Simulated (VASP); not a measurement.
# LiPt2 (Fd-3m) in VASP: settings compared, part 2 of 2

VASP 6.6.1. Earlier steps stand in the parts before.

## (4) Single point, PBEsol

Input file INCAR:

```
ALGO     = Normal         # electronic algorithm
EDIFF    = 1E-7           # SCF threshold, eV
ENCUT    = 520            # plane-wave cutoff, eV
GGA      = PS             # functional
ISIF     = 2              # what is computed and relaxed
ISMEAR   = -1             # smearing method
LASPH    = True           # aspherical terms in the spheres
LCHARG   = False          # write CHGCAR
LREAL    = False          # projectors in reciprocal space
LWAVE    = False          # write WAVECAR
NBANDS   = 32             # bands
NELM     = 100            # most SCF steps
PREC     = Accurate       # precision mode
SIGMA    = 0.1            # smearing width, eV
```

Input file KPOINTS:

```
k-points
0
Gamma
  5 5 5
```

Input file POSCAR:

```
LiPt2
1.0
    0.0000000000      3.8000000000      3.8000000000
    3.8000000000      0.0000000000      3.8000000000
    3.8000000000      3.8000000000      0.0000000000
Li Pt
2 4
Direct
    0.0000000000      0.0000000000      0.0000000000
    0.2500000000      0.2500000000      0.2500000000
    0.6250000000      0.6250000000      0.6250000000
    0.1250000000      0.6250000000      0.6250000000
    0.6250000000      0.6250000000      0.1250000000
    0.6250000000      0.1250000000      0.6250000000
```

Potentials or basis: VASP PAW PBE potentials, release 64 (Li_sv, Pt).

On the command line:

```console
$ cat potpaw_PBE.64/Li_sv/POTCAR potpaw_PBE.64/Pt/POTCAR > POTCAR
$ mpirun -np 1 vasp_std > vasp.out
```

OUTCAR:

```text
EDIFF = 1E-7
   ENCUT = 520
   GGA = PS
   ISIF = 2
   ISMEAR = -1
   LASPH = True
   LREAL = False
   NELM = 100
   PREC = Accurate

 ion  position               nearest neighbor table
   1  0.000  0.000  0.000-
   2  0.250  0.250  0.250-
   3  0.625  0.625  0.625-   4 2.69   5 2.69   6 2.69   5 2.69   6 2.69   4 2.69
   4  0.125  0.625  0.625-   3 2.69   5 2.69   6 2.69   3 2.69   5 2.69   6 2.69
   5  0.625  0.625  0.125-   3 2.69   3 2.69   4 2.69   6 2.69   6 2.69   4 2.69
   6  0.625  0.125  0.625-   3 2.69   5 2.69   3 2.69   4 2.69   5 2.69   4 2.69

  LATTYP: Found a face centered cubic cell.
 ALAT       =     7.6000000000

  Lattice vectors:

 A1 = (   0.0000000000,   3.8000000000,   3.8000000000)
 A2 = (   3.8000000000,   0.0000000000,   3.8000000000)
 A3 = (   3.8000000000,   3.8000000000,   0.0000000000)

Analysis of symmetry for initial positions (statically):
=====================================================================
 Subroutine PRICEL returns:
 Original cell was already a primitive cell.

 Routine SETGRP: Setting up the symmetry group for a
 face centered cubic supercell.

 Subroutine GETGRP returns: Found 48 space group operations
 (whereof 24 operations were pure point group operations)
 out of a pool of 48 trial point group operations.

The static configuration has the point symmetry T_d .
 The point group associated with its full space group is O_h .

Analysis of symmetry for dynamics (positions and initial velocities):
=====================================================================
 Subroutine PRICEL returns:
 Original cell was already a primitive cell.

 Routine SETGRP: Setting up the symmetry group for a
 face centered cubic supercell.

 Subroutine GETGRP returns: Found 48 space group operations
 (whereof 24 operations were pure point group operations)
 out of a pool of 48 trial point group operations.

[... 113 lines left out ...]
     AMIX     =   0.40;   BMIX     =  1.00
     AMIX_MAG =   1.60;   BMIX_MAG =  1.00
  volume/ion in A,a.u.               =      18.29       123.43
  Fermi-wavevector in a.u.,A,eV,Ry     =   1.225182  2.315258 20.423301  1.501070
  Thomas-Fermi vector in A             =   2.360229
   LORBIT       =      0    0 simple, 1 ext, 2 COOP (PROOUT), +10 PAW based schemes
   GGA     = PS    functional components
   LHFCALC =     F    Hartree Fock is set to
   AEXX    =    0.0000 exact exchange contribution
   IVDW    =     0    specifies the selected vdW correction
   LEPSILON=     F    determine dielectric tensor
   LRPA    =     F    only Hartree local field effects (RPA)
 non-spin polarized calculation
  energy-cutoff  :      520.00
  volume of cell :      109.74
 maximum number of plane-waves:      2964
   NGX = 19   NGY = 19   NGZ = 19

 number of electron      45.9999987 magnetization

 Free energy of the ion-electron system (eV)
  ---------------------------------------------------
  ext. energy  EPLUGINS =         0.00000000
  ---------------------------------------------------
  free energy    TOTEN  =       -33.50442875 eV

  energy without entropy =      -33.37984247  energy(sigma->0) =      -33.44213561

 E-fermi :   5.2318     XC(G=0): -10.6126

 val. band max:        5.2046284252   @ k =  -0.4000   0.4000   0.2000
 cond. band min:       5.3243431123   @ k =   0.2000   0.0000   0.0000
 fundamental gap:      0.1197146871
 Fermi energy:         5.2318187993

 k-point     1 :       0.0000    0.0000    0.0000
  band No.  band energies     occupation
      1     -39.9265      2.00000
      2     -39.9214      2.00000
      3      -3.1427      2.00000
      4      -0.1404      2.00000
      5      -0.1404      2.00000
      6      -0.1404      2.00000
[... 339 lines left out ...]
     31      13.5886      0.00000
     32      14.0301      0.00000

------------------------ aborting loop because EDIFF is reached ----------------------------------------

  FORCE on cell =-STRESS in cart. coord.  units (eV):
  Direction    XX          YY          ZZ          XY          YZ          ZX
  --------------------------------------------------------------------------------------
  -------------------------------------------------------------------------------------
  Total       -8.1812934     -8.1812934     -8.1812934      0.0000000      0.0000000      0.0000000
  in kB     -119.4405416   -119.4405416   -119.4405416      0.0000000      0.0000000      0.0000000
  external PRESSURE =    -119.4405416 kB  Pullay stress =       0.0000000 kB

 VOLUME and BASIS-vectors are now :
 -----------------------------------------------------------------------------
  energy-cutoff  :      520.00
  volume of cell :      109.74
      direct lattice vectors                 reciprocal lattice vectors
     0.000000000  3.800000000  3.800000000    -0.131578947  0.131578947  0.131578947
     3.800000000  0.000000000  3.800000000     0.131578947 -0.131578947  0.131578947
     3.800000000  3.800000000  0.000000000     0.131578947  0.131578947 -0.131578947

 POSITION                                       TOTAL-FORCE (eV/Angst)
 -----------------------------------------------------------------------------------
      0.00000      0.00000      0.00000         0.000000      0.000000      0.000000
      1.90000      1.90000      1.90000        -0.000000     -0.000000     -0.000000
      4.75000      4.75000      4.75000        -0.000000      0.000000     -0.000000
      4.75000      2.85000      2.85000        -0.000000      0.000000     -0.000000
      2.85000      2.85000      4.75000        -0.000000      0.000000     -0.000000
      2.85000      4.75000      2.85000        -0.000000      0.000000     -0.000000
 -----------------------------------------------------------------------------------
    total drift:                                0.000000      0.000000      0.000000

  FREE ENERGIE OF THE ION-ELECTRON SYSTEM (eV)
  ---------------------------------------------------
  free  energy   TOTEN  =       -33.5044287489 eV

  energy  without entropy=      -33.3798424672  energy(sigma->0) =      -33.44213561
```

stdout:

```text
POSCAR found type information on POSCAR LiPt
 POSCAR found :  2 types and       6 ions
 scaLAPACK will be used
 -----------------------------------------------------------------------------
|                                                                             |
|                                                                             |
|     You enforced a specific xc type in the INCAR file but a different       |
|     I HOPE YOU KNOW WHAT YOU ARE DOING!                                     |
|                                                                             |
 -----------------------------------------------------------------------------

 LDA part: xc-table for (Slater+PW92), standard interpolation
 POSCAR, INCAR and KPOINTS ok, starting setup
 FFT: planning ... GRIDC
 FFT: planning ... GRID_SOFT
 FFT: planning ... GRID
 WAVECAR not read
 entering main loop
```

It took 44 s on 1 thread of AMD EPYC 7R43 (Zen 3), shared host; peak memory 0.2 GiB.

What came out:

| Item | Value |
| --- | --- |
| Free energy | -33.5044 eV |
| Band gap on the k mesh | zero (band 23 reaches 6.43 eV, above the bottom of band 24 at 4.53 eV) |

Caveat: the cutoff is under 1.25 times the usual one of these potentials, so pressure, stress and relaxed cells hold a basis-set (Pulay) error; the PAW data sets were made with another functional, which shifts forces and pressure a little; spin-orbit coupling is left out, which moves the levels of the heavy elements.

## (5) The runs side by side

```csv
level,potentials or basis,gap on the mesh (eV)
LDA,"VASP PAW LDA potentials, release 64 (Li_sv, Pt)",none
BLYP,"VASP PAW PBE potentials, release 64 (Li_sv, Pt)",none
PBEsol,"VASP PAW PBE potentials, release 64 (Li_sv, Pt)",none
```

Alike in all rows: task single point; no spin polarisation; cell as given; k mesh 5 × 5 × 5; cutoff (eV) 520; smearing fermi-dirac 0.1 eV.

Caveats: the cutoff is under 1.25 times the usual one of these potentials, so pressure, stress and relaxed cells hold a basis-set (Pulay) error; spin-orbit coupling is left out, which moves the levels of the heavy elements; the PAW data sets were made with another functional, which shifts forces and pressure a little (some runs).

Absolute energies hang on the potentials; compare differences alone.
